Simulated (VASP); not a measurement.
# HfH2 (P1) in VASP: single point with PBEsol

Aim: the single point of HfH2 with PBEsol.

Everything below comes from runs of VASP 6.6.1. Logs are shortened: lines on timing, memory, paths and dates and some standing lists are left out, and cuts for length are marked.

**1. The cell of the first run**

The typed cell holds 3 atoms: a = 3.460 Å, b = 3.361 Å, c = 3.394 Å, α = 113.06°, β = 116.87°, γ = 96.17°.

**2. Single point, PBEsol (atoms moved at random and the cell strained at random)**

The input, INCAR:

```
SYSTEM = HfH2
PREC = Accurate ; ENCUT = 520
EDIFF = 1E-7 ; ISMEAR = 0
SIGMA = 0.1 ; LREAL = .FALSE.
LASPH = .TRUE. ; NELM = 100
ALGO = Normal ; ISIF = 2
LWAVE = .FALSE. ; LCHARG = .TRUE.
GGA = PS ; LELF = .TRUE.
LVHAR = .TRUE. ; NBANDS = 13
```

The input, KPOINTS:

```
regular mesh
0
G
  12 12 14
  0 0 0
```

The input, POSCAR:

```
HfH2
1.0
   -1.8109127600      1.8248656400      2.3154471350
    1.8469346200     -1.6940356400      2.2398354150
    1.8778990400      1.7610219200     -2.2111071350
Hf H
1 2
Direct
   -0.0048980475     -0.0850993126     -0.0039620472
    0.6817678304      0.2718598373      0.4533525014
    0.3231325102      0.8132417684      0.5506095457
```

Potentials or basis: VASP PAW PBE potentials, release 64 (Hf_pv, H).

Run with:

```
$ cat potpaw_PBE.64/Hf_pv/POTCAR potpaw_PBE.64/H/POTCAR > POTCAR
$ mpirun -np 1 vasp_std > vasp.out
```

OUTCAR:

```text
SYSTEM = HfH2
   PREC = Accurate
   ENCUT = 520
   EDIFF = 1E-7
   ISMEAR = 0
   LREAL = .FALSE.
   LASPH = .TRUE.
   NELM = 100
   ISIF = 2
   GGA = PS

 ion  position               nearest neighbor table
   1  0.995  0.915  0.996-   3 1.90   2 1.95   3 2.01   2 2.02   3 2.22   2 2.32
   2  0.682  0.272  0.453-   1 1.95   1 2.02   1 2.32
   3  0.323  0.813  0.551-   1 1.90   1 2.01   1 2.22

  LATTYP: Found a triclinic cell.
 ALAT       =     3.5880306005
 B/A-ratio  =     1.4678780943
 C/A-ratio  =     0.9642864968
 COS(alpha) =     0.0058971774
 COS(beta)  =     0.5368091550
 COS(gamma) =     0.7073286617

  Lattice vectors:

 A1 = (  -0.0669862800,  -3.5858875600,  -0.1043400000)
 A2 = (  -3.7918199400,  -3.6528738400,  -0.1330682800)
 A3 = (   1.8109127600,  -1.8248656400,  -2.3154471350)

Analysis of symmetry for initial positions (statically):
=====================================================================
 Subroutine PRICEL returns:
 Original cell was already a primitive cell.

 Routine SETGRP: Setting up the symmetry group for a
 triclinic supercell.

 Subroutine GETGRP returns: Found  1 space group operations
 (whereof  1 operations were pure point group operations)
 out of a pool of  2 trial point group operations.

The static configuration has the point symmetry C_1 .

Analysis of symmetry for dynamics (positions and initial velocities):
=====================================================================
 Subroutine PRICEL returns:
 Original cell was already a primitive cell.

 Routine SETGRP: Setting up the symmetry group for a
 triclinic supercell.

 Subroutine GETGRP returns: Found  1 space group operations
 (whereof  1 operations were pure point group operations)
 out of a pool of  2 trial point group operations.

The dynamic configuration has the point symmetry C_1 .

 Subroutine INISYM returns: Found  1 space group operations
 (whereof  1 operations are pure point group operations),
 and found     1 'primitive' translations

----------------------------------------------------------------------------------------

                                     Primitive cell

  volume of cell :      30.3848

  direct lattice vectors                    reciprocal lattice vectors
    -1.810912760  1.824865640  2.315447135    -0.006539611  0.272832032  0.211741191
     1.846934620 -1.694035640  2.239835415     0.266992654 -0.011323210  0.217739258
     1.877899040  1.761021920 -2.211107135     0.263613404  0.274236381 -0.009960785

  length of vectors
     3.459889458  3.361218072  3.393626050     0.345419189  0.344708104  0.380521795

  position of ions in fractional coordinates (direct lattice)
     0.995101953  0.914900687  0.996037953
     0.681767830  0.271859837  0.453352501
     0.323132510  0.813241768  0.550609546

  ion indices of the primitive-cell ions
   primitive index   ion index
                 1           1
                 2           2
                 3           3

----------------------------------------------------------------------------------------

 KPOINTS: regular mesh

Automatic generation of k-mesh.
 Grid dimensions read from file:
 generate k-points for:   12   12   14

 Generating k-lattice:

  Cartesian coordinates                     Fractional coordinates (reciprocal lattice)
    -0.000544968  0.022736003  0.017645099     0.083333333  0.000000000  0.000000000
     0.022249388 -0.000943601  0.018144938     0.000000000  0.083333333 -0.000000000
     0.018829529  0.019588313 -0.000711485     0.000000000 -0.000000000  0.071428571

  Length of vectors
     0.028784932  0.028725675  0.027180128

  Shift w.r.t. Gamma in fractional coordinates (k-lattice)
     0.000000000  0.000000000  0.000000000

 Subroutine IBZKPT returns following result:
 ===========================================

 Found   1012 irreducible k-points:

 Following reciprocal coordinates:
            Coordinates               Weight
  0.000000  0.000000  0.000000      1.000000
  0.083333  0.000000 -0.000000      2.000000
  0.166667 -0.000000  0.000000      2.000000
  0.250000 -0.000000 -0.000000      2.000000
  0.333333 -0.000000  0.000000      2.000000
  0.416667  0.000000 -0.000000      2.000000
[... 16 lines left out ...]
  0.250000  0.166667  0.000000      2.000000
  0.333333  0.166667  0.000000      2.000000
 [... further k-points ...]
   k-points           NKPTS =   1012   k-points in BZ     NKDIM =   1012   number of bands    NBANDS=     13
   number of dos      NEDOS =    301   number of ions     NIONS =      3
   total plane-waves  NPLWV =  21952
   dimension x,y,z NGX =    28 NGY =   28 NGZ =   28
   dimension x,y,z NGXF=    56 NGYF=   56 NGZF=   56
   ions per type =               1   2
   NGX,Y,Z   is equivalent  to a cutoff of  13.45, 13.85, 13.72 a.u.
   NGXF,Y,Z  is equivalent  to a cutoff of  26.91, 27.70, 27.43 a.u.
 SYSTEM =  HfH2
   PREC   = accura    normal or accurate (medium, high low for compatibility)
   ISTART =      0    job   : 0-new  1-cont  2-samecut
   ICHARG =      2    charge: 1-file 2-atom 10-const
   ISPIN  =      1    spin polarized calculation?
   LNONCOLLINEAR =      F non collinear calculations
   LSORBIT =      F    spin-orbit coupling
   LASPH  =      T    aspherical Exc in radial PAW
   ENCUT  =  520.0 eV  38.22 Ry    6.18 a.u.   6.43  6.25  6.31*2*pi/ulx,y,z
   NELM   =    100;   NELMIN=  2; NELMDL= -5     # of ELM steps
   EDIFF  = 0.1E-06   stopping-criterion for ELM
   LREAL  =      F    real-space projection
   EDIFFG = 0.1E-05   stopping-criterion for IOM
   NSW    =      0    number of steps for IOM
   IBRION =     -1    ionic relax: 0-MD 1-quasi-New 2-CG
   NFREE  =      0    steps in history (QN), initial steepest desc. (CG)
   ISIF   =      2    stress and relaxation
   ISYM   =      2    0-nonsym 1-usesym 2-fastsym
   POTIM  = 0.5000    time-step for ionic-motion
   TEBEG  =    0.0;   TEEND  =   0.0 temperature during run
   PSTRESS=    0.0 pullay stress
   NELECT =      12.0000    total number of electrons
   NUPDOWN=      -1.0000    fix difference up-down
   EMIN   =  10.00;   EMAX   =-10.00  energy-range for DOS
   EFERMI =   0.00;   METHOD = LEGACY
   ISMEAR =     0;   SIGMA  =   0.10  broadening in eV -4-tet -1-fermi 0-gaus
   EFERMI_NEDOS =   21; number of points for ismear=-14 and -15
   IALGO  =     38    algorithm
   IMIX   =      4    mixing-type and parameters
     AMIX     =   0.40;   BMIX     =  1.00
     AMIX_MAG =   1.60;   BMIX_MAG =  1.00
  volume/ion in A,a.u.               =      10.13        68.35
  Fermi-wavevector in a.u.,A,eV,Ry     =   1.201111  2.269770 19.628669  1.442666
  Thomas-Fermi vector in A             =   2.336928
   LORBIT       =      0    0 simple, 1 ext, 2 COOP (PROOUT), +10 PAW based schemes
   GGA     = PS    functional components
   LHFCALC =     F    Hartree Fock is set to
   AEXX    =    0.0000 exact exchange contribution
   IVDW    =     0    specifies the selected vdW correction
   LEPSILON=     F    determine dielectric tensor
   LRPA    =     F    only Hartree local field effects (RPA)
 non-spin polarized calculation
 Gauss-broadening in eV      SIGMA  =   0.10
  energy-cutoff  :      520.00
  volume of cell :       30.38
 maximum number of plane-waves:       831
 NGX is ok and might be reduce to    28
   NGX = 13   NGY = 13   NGZ = 13

 number of electron      12.0000000 magnetization

 Free energy of the ion-electron system (eV)
  ---------------------------------------------------
  ext. energy  EPLUGINS =         0.00000000
  ---------------------------------------------------
  free energy    TOTEN  =       -17.90770539 eV

  energy without entropy =      -17.90448214  energy(sigma->0) =      -17.90609376

 E-fermi :   4.1446     XC(G=0): -10.8765

 val. band max:        4.1416094793   @ k =  -0.2500  -0.1667   0.2857
 cond. band min:       4.1462068158   @ k =   0.0000  -0.0833   0.0714
 fundamental gap:      0.0045973365
 Fermi energy:         4.1445842234

 k-point     1 :       0.0000    0.0000    0.0000
  band No.  band energies     occupation
      1     -27.0721      2.00000
      2     -27.0528      2.00000
      3     -26.9614      2.00000
      4      -6.1471      2.00000
      5       1.4651      2.00000
      6       3.7449      2.00000
      7       4.1290      1.17428
      8       5.5710      0.00000
      9       6.9807      0.00000
     10       7.1744      0.00000
     11      13.9327      0.00000
     12      14.9581      0.00000
     13      16.3018      0.00000

 k-point     2 :       0.0833    0.0000   -0.0000
  band No.  band energies     occupation
      1     -27.0796      2.00000
      2     -27.0721      2.00000
      3     -26.9639      2.00000
      4      -5.9748      2.00000
      5       1.1737      2.00000
      6       3.7339      2.00000
      7       4.3062      0.02230
      8       5.5236      0.00000
      9       6.8203      0.00000
     10       7.7128      0.00000
     11      13.9080      0.00000
     12      14.9292      0.00000
     13      16.2484      0.00000

 k-point     3 :       0.1667   -0.0000    0.0000
  band No.  band energies     occupation
      1     -27.1393      2.00000
      2     -27.0858      2.00000
      3     -26.9701      2.00000
      4      -5.4778      2.00000
      5       0.5049      2.00000
      6       3.8212      2.00000
      7       4.6325      0.00000
      8       5.5458      0.00000
      9       6.5426      0.00000
     10       8.9138      0.00000
     11      13.2031      0.00000
     12      14.6870      0.00000
     13      16.0572      0.00000

 k-point     4 :       0.2500   -0.0000   -0.0000
  band No.  band energies     occupation
      1     -27.2237      2.00000
      2     -27.1007      2.00000
      3     -26.9779      2.00000
      4      -4.7184      2.00000
      5      -0.2264      2.00000
      6       3.8185      2.00000
      7       5.0061      0.00000
      8       5.9139      0.00000
      9       6.3681      0.00000
     10      10.2687      0.00000
     11      12.2529      0.00000
     12      12.6354      0.00000
     13      16.3116      0.00000

 k-point     5 :       0.3333   -0.0000    0.0000
  band No.  band energies     occupation
      1     -27.3069      2.00000
      2     -27.1154      2.00000
      3     -26.9854      2.00000
      4      -3.8129      2.00000
      5      -0.8621      2.00000
      6       3.6636      2.00000
      7       5.2491      0.00000
      8       6.4216      0.00000
      9       6.8097      0.00000
     10      10.5128      0.00000
     11      10.9818      0.00000
     12      11.6780      0.00000
     13      16.0825      0.00000
[... 257 lines left out ...]
 k-point    22 :       0.1667    0.1667    0.0000
  band No.  band energies     occupation
      1     -27.2137      2.00000
      2     -27.1103      2.00000
      3     -27.0064      2.00000
      4      -4.5676      2.00000
      5      -0.3035      2.00000
      6       3.7322      2.00000
      7       5.0764      0.00000
      8       5.7322      0.00000
      9       6.8473      0.00000
     10       9.8827      0.00000
     11      12.2561      0.00000
     12      12.7216      0.00000
     13      15.6134      0.00000

 k-point    23 :       0.2500    0.1667    0.0000
  band No.  band energies     occupation
      1     -27.2713      2.00000
      2     -27.1397      2.00000
      3     -27.0162      2.00000
      4      -3.7299      2.00000
      5      -0.8198      2.00000
      6       3.4650      2.00000
      7       5.5057      0.00000
      8       5.8443      0.00000
      9       7.3601      0.00000
     10       9.5246      0.00000
     11      11.4539      0.00000
     12      12.5607      0.00000
     13      15.1433      0.00000

 k-point    24 :       0.3333    0.1667    0.0000
  band No.  band energies     occupation
      1     -27.3250      2.00000
      2     -27.1564      2.00000
      3     -27.0261      2.00000
      4      -2.8476      2.00000
      5      -1.2712      2.00000
      6       3.2474      2.00000
      7       5.3735      0.00000
      8       6.5733      0.00000
      9       7.7447      0.00000
     10       8.5240      0.00000
     11      11.1276      0.00000
     12      12.3416      0.00000
     13      15.1790      0.00000

 [... further k-points ...]

------------------------ aborting loop because EDIFF is reached ----------------------------------------

  FORCE on cell =-STRESS in cart. coord.  units (eV):
  Direction    XX          YY          ZZ          XY          YZ          ZX
  --------------------------------------------------------------------------------------
  -------------------------------------------------------------------------------------
  Total       -3.2345335     -1.9267602     -2.8316002      0.1759339     -0.3297163      0.7358664
  in kB     -170.5553746   -101.5971280   -149.3088977      9.2769115    -17.3857804     38.8018773
  external PRESSURE =    -140.4871334 kB  Pullay stress =       0.0000000 kB

 VOLUME and BASIS-vectors are now :
 -----------------------------------------------------------------------------
  energy-cutoff  :      520.00
  volume of cell :       30.38
      direct lattice vectors                 reciprocal lattice vectors
    -1.810912760  1.824865640  2.315447135    -0.006539611  0.272832032  0.211741191
     1.846934620 -1.694035640  2.239835415     0.266992654 -0.011323210  0.217739258
     1.877899040  1.761021920 -2.211107135     0.263613404  0.274236381 -0.009960785

 POSITION                                       TOTAL-FORCE (eV/Angst)
 -----------------------------------------------------------------------------------
      1.75818      2.02010      2.15099         0.585722     -0.999191      1.402239
      0.11884      1.58196      1.18511        -0.787991      0.583258     -0.212612
      1.95083      0.18165      1.35227         0.202269      0.415934     -1.189626
 -----------------------------------------------------------------------------------
    total drift:                               -0.000001     -0.000043     -0.000040

  FREE ENERGIE OF THE ION-ELECTRON SYSTEM (eV)
  ---------------------------------------------------
  free  energy   TOTEN  =       -17.9077053856 eV

  energy  without entropy=      -17.9044821358  energy(sigma->0) =      -17.90609376
```

Wall time 4.2 min (1 thread of Intel Xeon Platinum 8559C (Emerald Rapids), shared host); peak memory 0.5 GiB.

Results:

* Free energy: -17.9077 eV
* Pressure: -14.0 GPa
* Largest force: 1.819 eV/Å
* Band gap on the k mesh: zero (bands 6 and 7 overlap by 0.57 eV)

Forces on the atoms (eV/Å):
```
Hf   0.586 -0.999  1.402
H   -0.788  0.583 -0.213
H    0.202  0.416 -1.190
```

Levels at points of the mesh, in eV from the Fermi level:
```tsv
k point	band 4	band 5	band 6	band 7	band 8	band 9
(0.00, 0.00, 0.00)	-10.29	-2.68	-0.40	-0.02	1.43	2.84
(0.50, 0.00, 0.00)	-6.65	-5.79	-0.67	1.05	3.42	3.74
(0.00, 0.50, 0.00)	-7.75	-4.82	-0.40	0.45	3.00	3.55
(0.50, 0.50, 0.00)	-6.10	-5.49	-2.74	3.06	3.39	4.18
(0.00, 0.00, 0.50)	-5.58	-5.43	-3.33	3.31	3.67	4.05
(0.50, 0.00, 0.50)	-7.74	-4.94	-0.51	0.26	2.91	4.06
(0.00, 0.50, 0.50)	-7.40	-4.63	-0.80	0.50	3.08	3.66
(0.50, 0.50, 0.50)	-6.63	-4.96	-2.09	3.35	3.67	3.98
```

Caveat: the cell differs from its parent crystal (atoms moved at random and the cell strained at random); the cell stands under tension; the PAW data sets were made with another functional, which shifts forces and pressure a little; spin-orbit coupling is left out, which moves the levels of the heavy elements.
